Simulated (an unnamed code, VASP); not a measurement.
# BaF2 (Frankdicksonite) in two plane-wave programs

Aim: how closely do two programs agree when they are given the same cell, functional and k mesh? The cell is taken from a series of VASP runs on this material, whose earlier steps may have relaxed, scaled or displaced it; both programs get it as it stands.

Main program and level: unnamed code; plane waves, with VASP 6.6.1 beside it; relaxation of cell and atoms at PBEsol with D3(BJ) and relaxation of cell and atoms at HSE06.

## (1) Starting point

The structure is cubic, space group Fm-3m (No. 225). Conventional cell: a = 6.138 Å, b = 6.138 Å, c = 6.138 Å, α = 90.00°, β = 90.00°, γ = 90.00°. Nearest to Ba lie 8 F at 2.66 Å. F has 4 Ba at 2.66 Å nearest. Farther neighbours and most contacts between anions are not listed.

## (2) the unnamed code: relaxation of cell and atoms, PBEsol with D3(BJ)

The unnamed code runs on its default PAW (the set named soft_2) files.

The relaxed volume is the usual yardstick between codes: its relative difference is about their pressure difference at one cell divided by the bulk modulus.

Contents of input.yaml:

```yaml
crystal:
  lattice:
    - [0.0, 3.0688433068, 3.0688433068]
    - [3.0688433068, 0.0, 3.0688433068]
    - [3.0688433068, 3.0688433068, 0.0]
  atoms:
    - { symbol: Ba, position: [0.0, 0.0, 0.0] }
    - { symbol: F, position: [0.75, 0.75, 0.75] }
    - { symbol: F, position: [0.25, 0.25, 0.25] }
hamiltonian:
  xc: pbesol
  pseudopotentials: { kind: paw }
  dispersion: d3bj
kpoints:
  mp_grid: { grid: [6, 6, 6] }
scf:
  occupations: { method: gaussian, width: 0.03 }
relax:
  f_tol: 0.01
  max_steps: 60
  cell: { stress_tol: 0.05 }
output:
  forces: true
  stress: true
  write_density: true
  write_potential: true
  elf: true
  volumetric_format: npy
```

Launch:

```bash
$ dft run input.yaml --threads 4 --pin off --max-ram 9216MiB --backend cpu --events-out ev --progress --plain --runs-dir out
```

Numbers of over 12 decimals in the logs are rounded to 6 here.

Log:

```text
Engine: dft, aarch64-unknown-linux-gnu
Pseudopotentials: kind: paw
Pseudopotential: Ba, paw, valence charge 10, recommended cutoff 420 eV (normal), Ba.paw
Pseudopotential: F, paw, valence charge 7, recommended cutoff 420 eV (normal), F.paw
Functional definition: PBEsol
  exchange = pbesol_x
  correlation = pbesol_c
Crystal: 3 atoms, lattice volume = 57.804 Å³
Basis set: ecut = 420 eV, 1139 PW (Γ), exchange–correlation on 60×60×60 points (8 copies of the dense FFT grid, shifted against one another)
Bands: 16, of which v1, the nominal top of the filled ones, is band 12 counted from 1 (11 counted from 0)
Symmetry: 48 space group operations
Space group: Fm-3m (ITA 225), of the structure as read, at distance tolerance 3.9e-5 Å
k-points: 16 of 216
Non-local potential: Ba, projectors of the file, l = 0: 3, l = 1: 2, l = 2: 2, l = 3: 2
Non-local potential: F, projectors of the file, l = 0: 2, l = 1: 2, l = 2: 1
PAW form: soft (Blöchl's): semilocal exchange-correlation on the pseudo side does not see the compensation charge
PAW frozen core: Ba, regenerated for the run's functional, and the local potential with it (the file was generated under x = pbe(κ = 0.804, μ = 0.219515), c = pbe(β = 0.066725))
PAW frozen core: F, regenerated for the run's functional, and the local potential with it (the file was generated under x = pbe(κ = 0.804, μ = 0.219515), c = pbe(β = 0.066725))
PAW one-centre angular grid: Ba, 194 points (default); XC on 64 Gauss nodes
PAW one-centre angular grid: F, 110 points (default); XC on 64 Gauss nodes
Initial density: superposition of atomic densities (neutral atoms: chi_scale 0, normalization atom), corrected by the library's trained network
Initial wavefunctions: pseudopotential atomic-orbital guess
Functional: x = pbesol(κ = 0.804, μ = 0.123457), c = pbesol(β = 0.046)
SCF iter   1: F=—  HF=-7470.078857 eV  |F-HF|=—  |Δ(HF+E_count)|=         —  Δρ=1.23e-2  dr2=5.61e-2  ethr=1.77e-3  ⟨swp⟩=7.5  Hψ=1778  notcnv=0
preconditioner: auto → none  [insulator: Δε(μ)=6.665 eV  Ē_g=16.670 eV  σ=0.030 eV  W_gap=1.00  n_scr=14 (ndim 8)  ℏωp=23.9 eV  f_vac=0.131  D(μ)=0.00/eV (n_scr^D=0)  ε∞_Penn≈3.1]
SCF iter   2: F=—  HF=-7470.067544 eV  |F-HF|=—  |Δ(HF+E_count)|=   1.13e-2  Δρ=6.95e-3  dr2=1.70e-2  ethr=2.34e-4  ⟨swp⟩=2.8  Hψ=646  notcnv=0
SCF iter   3: F=—  HF=-7470.062673 eV  |F-HF|=—  |Δ(HF+E_count)|=   4.87e-3  Δρ=5.13e-4  dr2=9.57e-5  ethr=7.10e-5  ⟨swp⟩=2.2  Hψ=449  notcnv=0
SCF iter   4: F=—  HF=-7470.062777 eV  |F-HF|=—  |Δ(HF+E_count)|=   1.04e-4  Δρ=2.83e-4  dr2=2.51e-5  ethr=3.99e-7  ⟨swp⟩=2.0  Hψ=451  notcnv=0
SCF iter   5: F=—  HF=-7470.062772 eV  |F-HF|=—  |Δ(HF+E_count)|=   4.86e-6  Δρ=2.92e-5  dr2=2.39e-7  ethr=1.05e-7  ⟨swp⟩=2.0  Hψ=352  notcnv=0
SCF iter   6: F=-7470.062772 eV  HF=-7470.062772 eV  |F-HF|=5.18e-9  |Δ(HF+E_count)|=   2.57e-8  Δρ=6.13e-6  dr2=9.44e-9  ethr=4.17e-10  ⟨swp⟩=7.9  Hψ=1560  notcnv=0
SCF 1 converged in 6 iterations: F = -7470.062772 eV  dr2 = 9.44e-9
  greatest PAW one-centre occupation: 0.955 electrons in one spin orbital (limit 2), on the Ba atom at site 0 (counted from 0), in its partial waves of l = 0
relax step   1: F+E_penalty+E_count = -7470.06277225 eV  Δ(F+E_penalty+E_count) = +0.000e0 eV  max|allowed force component| = 6.939e-18 eV/Å  Δτ_max = 0.0000 Å  P = -1.303 GPa  Ω = 57.804 Å³  (6 SCF iters, dr2 threshold 1.00e-7 eV, accepted)
[...]
relax step   2: F+E_penalty+E_count = -7470.06718005 eV  Δ(F+E_penalty+E_count) = -4.408e-3 eV  max|allowed force component| = 5.281e-17 eV/Å  Δτ_max = 0.0000 Å  P = +1.719 GPa  Ω = 55.386 Å³  energy of the carried Pulay correction = +6.741e-3 eV  (5 SCF iters, dr2 threshold 3.00e-7 eV, rejected (line search))
[...]
relax step   3: F+E_penalty+E_count = -7470.07027545 eV  Δ(F+E_penalty+E_count) = -7.503e-3 eV  max|allowed force component| = 9.329e-17 eV/Å  Δτ_max = 0.0000 Å  P = -0.046 GPa  Ω = 56.735 Å³  energy of the carried Pulay correction = +2.943e-3 eV  (7 SCF iters, accepted)
[...]
relax step   4: F+E_penalty+E_count = -7470.06765188 eV  Δ(F+E_penalty+E_count) = +2.624e-3 eV  max|allowed force component| = 8.404e-17 eV/Å  Δτ_max = 0.0000 Å  P = -0.147 GPa  Ω = 56.735 Å³  stress off target by 1.47e-1 GPa  SCF on the basis re-selected at this cell (its energy is not comparable with the rows above)  (6 SCF iters)
[...]
relax step   5: F+E_penalty+E_count = -7470.06804581 eV  Δ(F+E_penalty+E_count) = -3.939e-4 eV  max|allowed force component| = 3.624e-17 eV/Å  Δτ_max = 0.0000 Å  P = +0.001 GPa  Ω = 56.613 Å³  energy of the carried Pulay correction = +3.381e-4 eV  (4 SCF iters, dr2 threshold 5.39e-8 eV, accepted)
[...]
relax step   6: F+E_penalty+E_count = -7470.06768002 eV  Δ(F+E_penalty+E_count) = +3.658e-4 eV  max|allowed force component| = 4.549e-17 eV/Å  Δτ_max = 0.0000 Å  P = -0.006 GPa  Ω = 56.613 Å³  stress off target by 6.20e-3 GPa  SCF on the basis re-selected at this cell (its energy is not comparable with the rows above)  (5 SCF iters)
basis re-selected at this cell: Δ(F+E_penalty+E_count) = +3.658e-4 eV, ΔP = -0.007 GPa vs the last step (what re-selecting the basis moved, of the pressure what is left beyond the Pulay correction that the steps carried, after the strain that the cell walked since its last selection, with what the two solves' SCF thresholds leave and, on support functions, any second-order correction that the steps lacked; it is no m [...]
SCF converged after 5 iterations
Free energy (F): -7470.067680 eV
Harris-Foulkes:  -7470.067680 eV  (|F-HF|=6.37e-12)
Internal energy: -7470.067680 eV  (E = F + TS)
E sigma→0 (E₀):  -7470.067680 eV
Fermi energy:    6.940285 eV
--- Per-component energies (eV) ---
  E_band       = -92.058690
  E_kinetic    = 583.719251
  E_local      = -1511.563057  (includes V_loc(G=0)·N_el)
  E_nonlocal   = 205.815961
  E_hartree    = 569.817253
  E_xc         = -326.345483
  E_vxc        = -341.262630  (∫ρ·V_xc dr)
  E_paw        = -5527.609054  (= ΣΔE_a)
  E_vpaw       = -168.406841  (= ΣTr[D̂ρ^β])
  E_aug_tail   = 0.004032  (compensation charges beyond the density's cutoff)
  E_ewald      = -1463.689900
  E_disp       = -0.453001  (pairwise vdW)
  E_core_change = 0.236318  (= ΣΔE_core)
  E_smearing   = -0.000000  (= −TS)
  E_closure    = -0.000000  (closes the sum)
  Σ components = -7470.067680   (vs F -7470.067680, Δ=0.00e0)
--- Forces (eV/Å), atoms counted from 1 ---
  atom   1  Ba     0.00000000    -0.00000000    -0.00000000
  atom   2  F      0.00000000     0.00000000     0.00000000
  atom   3  F     -0.00000000    -0.00000000    -0.00000000
  max |Σ_I F_I| component: 1.16e-17 eV/Å
--- Stress (GPa, compression-positive) ---
       -0.006195      -0.000000      -0.000000
       -0.000000      -0.006195      -0.000000
       -0.000000      -0.000000      -0.006195
  P = ⅓ Tr σ = -0.0062 GPa (-0.062 kbar)
--- Band table (eV; the first three rows and the last of 16) ---
  k-point 0: bands = [... 8 lower, 1.8204, 3.3659, 3.3659, 3.3659, 10.4141, 12.8817, 12.8817, 15.3108]
  k-point 1: bands = [... 8 lower, 2.1413, 3.1769, 3.3360, 3.3360, 11.0372, 12.8604, 12.8604, 14.9426]
  k-point 2: bands = [... 8 lower, 2.7639, 2.9061, 3.3087, 3.3087, 12.1348, 12.8721, 12.8721, 14.0785]
  k-point 15: bands = [... 8 lower, 3.0914, 3.0999, 3.1621, 3.2303, 11.0091, 13.1587, 13.7650, 14.3668]
--- Relaxed structure (4 steps of the walk, 3 accepted, 2 SCFs on fresh bases) ---
  F+E_penalty+E_count = -7470.06768002 eV   max|allowed force component| = 4.549e-17 eV/Å   (the final SCF, on the basis selected at the relaxed cell)
  cell:  # Å, volume = 56.6132 Å³
    - [0, 3.047633, 3.047633]
    - [3.047633, 0, 3.047633]
    - [3.047633, 3.047633, 0]
  atoms:
    - { symbol: Ba, position: [0, 0, 0] }
    - { symbol: F, position: [0.75, 0.75, 0.75] }
    - { symbol: F, position: [0.250000, 0.250000, 0.250000] }
```

It took 2.3 s on 4 threads of Arm Neoverse V1, shared host; peak memory 0.33 GiB; 7.3 s of CPU time.

## (3) VASP: relaxation of cell and atoms, PBEsol with D3(BJ)

The same cell, functional, mesh and smearing now go to VASP, with its own data sets and cutoff.

Lines of VASP's logs that name or quote its potential files are left out.

Contents of INCAR:

```
SYSTEM = BaF2
PREC = Accurate
ENCUT = 520
EDIFF = 1E-06
NELM = 100
ISMEAR = 0
SIGMA = 0.03
LREAL = .FALSE.
ALGO = Normal
GGA = PS
IVDW = 12
NBANDS = 18
LORBIT = 11
LWAVE = .FALSE.
LCHARG = .FALSE.
KPAR = 4
IBRION = 2
NSW = 50
ISIF = 3
EDIFFG = -0.006
```

Contents of POSCAR:

```
BaF2
1.0
    0.0000000000      3.0688433068      3.0688433068
    3.0688433068      0.0000000000      3.0688433068
    3.0688433068      3.0688433068      0.0000000000
Ba F
1 2
Direct
    0.0000000000      0.0000000000      0.0000000000
    0.7500000000      0.7500000000      0.7500000000
    0.2500000000      0.2500000000      0.2500000000
```

Contents of KPOINTS:

```
Automatic mesh
0
Gamma
6 6 6
0 0 0
```

The projector-augmented-wave data sets are Ba_sv and F (PBE family, release 64).

Launch:

```bash
$ mpirun -np 4 vasp_std
```

Log:

```text
[banner, memory and clock lines left out]
running    4 mpi-ranks, on    1 nodes
 distrk:  each k-point on    1 cores,    4 groups
 distr:  one band on    1 cores,    1 groups

 POSCAR found type information on POSCAR BaF
 POSCAR found :  2 types and       3 ions
|                                                                             |
|               ----> ADVICE to this user running VASP <----                  |
|                                                                             |
|     You enforced a specific xc type in the INCAR file but a different       |
|     [... a line on the potential file left out ...]
|     I HOPE YOU KNOW WHAT YOU ARE DOING!                                     |
|                                                                             |

 LDA part: xc-table for (Slater+PW92), standard interpolation
 POSCAR, INCAR and KPOINTS ok, starting setup
 FFT: planning ... GRIDC
 FFT: planning ... GRID_SOFT
 FFT: planning ... GRID
 WAVECAR not read
 entering main loop
       N       E                     dE             d eps       ncg     rms          rms(c)
DAV:   1     0.150148614925E+03    0.15015E+03   -0.13166E+04   576   0.125E+03
DAV:   2    -0.114250878253E+02   -0.16157E+03   -0.15408E+03   714   0.270E+02
DAV:   3    -0.190132153548E+02   -0.75881E+01   -0.75611E+01   712   0.611E+01
DAV:   4    -0.191377100613E+02   -0.12449E+00   -0.12442E+00   738   0.736E+00
DAV:   5    -0.191417166914E+02   -0.40066E-02   -0.40063E-02   704   0.997E-01    0.813E+00
DAV:   6    -0.176422198994E+02    0.14995E+01   -0.66599E+00   598   0.204E+01    0.449E+00
DAV:   7    -0.176209534684E+02    0.21266E-01   -0.26844E-01   630   0.406E+00    0.228E+00
DAV:   8    -0.176257769913E+02   -0.48235E-02   -0.49846E-02   682   0.237E+00    0.287E-01
DAV:   9    -0.176323980133E+02   -0.66210E-02   -0.11286E-02   638   0.713E-01    0.137E-01
DAV:  10    -0.176355951014E+02   -0.31971E-02   -0.46572E-03   602   0.398E-01    0.412E-02
DAV:  11    -0.176355900838E+02    0.50176E-05   -0.18783E-04   730   0.105E-01    0.217E-02
DAV:  12    -0.176356217406E+02   -0.31657E-04   -0.84396E-05   602   0.580E-02    0.358E-03
DAV:  13    -0.176356218463E+02   -0.10568E-06   -0.80682E-07   618   0.687E-03
   1 F= -.18078638E+02 E0= -.18078638E+02  d E =-.180786E+02
 curvature:   0.00 expect dE= 0.000E+00 dE for cont linesearch  0.000E+00
 trial: gam= 0.00000 g(F)=  0.628E-49 g(S)=  0.432E-05 ort = 0.000E+00 (trialstep = 0.100E+01)
 search vector abs. value=  0.432E-05
 reached required accuracy - stopping structural energy minimisation
```

OUTCAR, selected parts (step 3):

```text
ion  position               nearest neighbor table
   1  0.000  0.000  0.000-   2 2.66   2 2.66   2 2.66   2 2.66   3 2.66   3 2.66   3 2.66   3 2.66

  LATTYP: Found a face centered cubic cell.
 ALAT       =     6.1376866136

 Subroutine GETGRP returns: Found 48 space group operations
 (whereof 48 operations were pure point group operations)

The static configuration has the point symmetry O_h .

 Found     16 irreducible k-points:

   k-points           NKPTS =     16   k-points in BZ     NKDIM =     16   number of bands    NBANDS=     18

   dimension x,y,z NGX =    32 NGY =   32 NGZ =   32
   dimension x,y,z NGXF=    64 NGYF=   64 NGZF=   64

   ENCUT  =  520.0 eV  38.22 Ry    6.18 a.u.   8.07  8.07  8.07*2*pi/ulx,y,z

   NELECT =      24.0000    total number of electrons

 k-points in reciprocal lattice and weights: Automatic mesh
   0.00000000  0.00000000  0.00000000       0.005
   0.16666667  0.00000000  0.00000000       0.037
   0.33333333  0.00000000  0.00000000       0.037
   0.50000000  0.00000000  0.00000000       0.019
   0.16666667  0.16666667  0.00000000       0.028
   0.33333333  0.16666667  0.00000000       0.111
   0.50000000  0.16666667  0.00000000       0.111
  -0.33333333  0.16666667  0.00000000       0.111
  -0.16666667  0.16666667  0.00000000       0.056
[...]
-0.33333333  0.33333333  0.16666667       0.111
  -0.33333333  0.50000000  0.16666667       0.056

 average (electrostatic) potential at core
       1 -36.6775       2 -77.3859       3 -77.3859

 E-fermi :  -1.9313

 k-point     1 :       0.0000    0.0000    0.0000
  band No.  band energies     occupation
    ...
      8      -3.6908      2.00000
      9      -3.6908      2.00000
     10      -2.1597      2.00000
     11      -2.1597      2.00000
     12      -2.1597      2.00000
     13       4.6876      0.00000
     14       7.1495      0.00000
     15       7.1495      0.00000
     16       9.5054      0.00000
     17       9.5054      0.00000
    ...

 k-point     2 :       0.1667    0.0000    0.0000
  band No.  band energies     occupation
    ...
      8      -3.5686      2.00000
      9      -3.3797      2.00000
     10      -2.3540      2.00000
     11      -2.1955      2.00000
     12      -2.1955      2.00000
     13       5.3045      0.00000
     14       7.1413      0.00000
     15       7.1413      0.00000
     16       9.1762      0.00000
     17       9.5277      0.00000
    ...

 k-point     3 :       0.3333    0.0000    0.0000
  band No.  band energies     occupation
    ...
      8      -3.3496      2.00000
      9      -2.7668      2.00000
     10      -2.6429      2.00000
     11      -2.2357      2.00000
     12      -2.2356      2.00000
     13       6.4304      0.00000
     14       7.1527      0.00000
     15       7.1527      0.00000
     16       8.4820      0.00000
     17       9.6147      0.00000
    ...

 Edisp (eV)   -0.44302

  Total      -0.00947    -0.00947    -0.00947     0.00000     0.00000     0.00000
  in kB      -0.26240    -0.26240    -0.26240     0.00000     0.00000     0.00000
  external pressure =       -0.26 kB  Pullay stress =        0.00 kB

  energy-cutoff  :      520.00
  volume of cell :       57.80
      direct lattice vectors                 reciprocal lattice vectors
     0.000000000  3.068843307  3.068843307    -0.162927836  0.162927836  0.162927836
     3.068843307  0.000000000  3.068843307     0.162927836 -0.162927836  0.162927836
     3.068843307  3.068843307  0.000000000     0.162927836  0.162927836 -0.162927836

 POSITION                                       TOTAL-FORCE (eV/Angst)
 -----------------------------------------------------------------------------------
      0.00000      0.00000      0.00000         0.000000     -0.000000      0.000000
      4.60326      4.60326      4.60326         0.000000      0.000000     -0.000000
      1.53442      1.53442      1.53442        -0.000000     -0.000000      0.000000
 -----------------------------------------------------------------------------------
    total drift:                               -0.000000     -0.000000      0.000000

  FREE ENERGIE OF THE ION-ELECTRON SYSTEM (eV)
  ---------------------------------------------------
  free  energy   TOTEN  =       -18.0786382987 eV

  energy  without entropy=      -18.0786382987  energy(sigma->0) =      -18.07863830

 reached required accuracy - stopping structural energy minimisation

 total charge
# of ion       s       p       d       tot
------------------------------------------
    1        1.996   5.639   0.253   7.888
    2        1.733   4.351   0.000   6.084
    3        1.733   4.351   0.000   6.084
--------------------------------------------------
tot          5.462  14.341   0.253  20.056

[... 3 further parts left out ...]
```

## (4) Comparison

Known differences besides the potentials themselves: both relaxations stop at a tolerance, which leaves soft axes loose, and VASP keeps its plane-wave basis; the cutoff is 420 eV in the unnamed code and 520 eV in VASP; the unnamed code makes its cores anew for this functional, VASP keeps those of its PBE data sets; VASP leaves aspherical gradient terms in its spheres out (LASPH is not set), the unnamed code keeps them; the unnamed code adds a Pulay correction to the stress that steers its cell, VASP none. Total energies have different zeros and are not compared.

Both answers:

| quantity | unnamed code | VASP | difference |
| --- | --- | --- | --- |
| volume (Å³) | 56.61 | 57.80 | -2.06 % |
| edge a after relaxation, in the typed setting (Å) | 4.310 | 4.340 | -0.69 % |

The walks stopped with -0.01 GPa left in the unnamed code and -0.03 GPa in VASP; each walk ends within a tolerance, so the volume difference is uncertain by about these residues over the bulk modulus, most in soft cells.

A further unnamed-code single point at VASP's end cell gives -1.30 GPa where VASP has -0.03 GPa.

(Continued in part 2 of 2.)

[Lines on the potential files, build, host, timing and source positions are cut from VASP's logs without a mark.]

[Logs are printed without paths, hosts, clocks, repeated set-up lines and the standing remarks that a program may print on its own settings, such as how far it seeks lower states.]

[Hosts, paths, dates, database ids (printed as entryN), source tags and the programs' standing remarks are cut or masked in the printed files.]
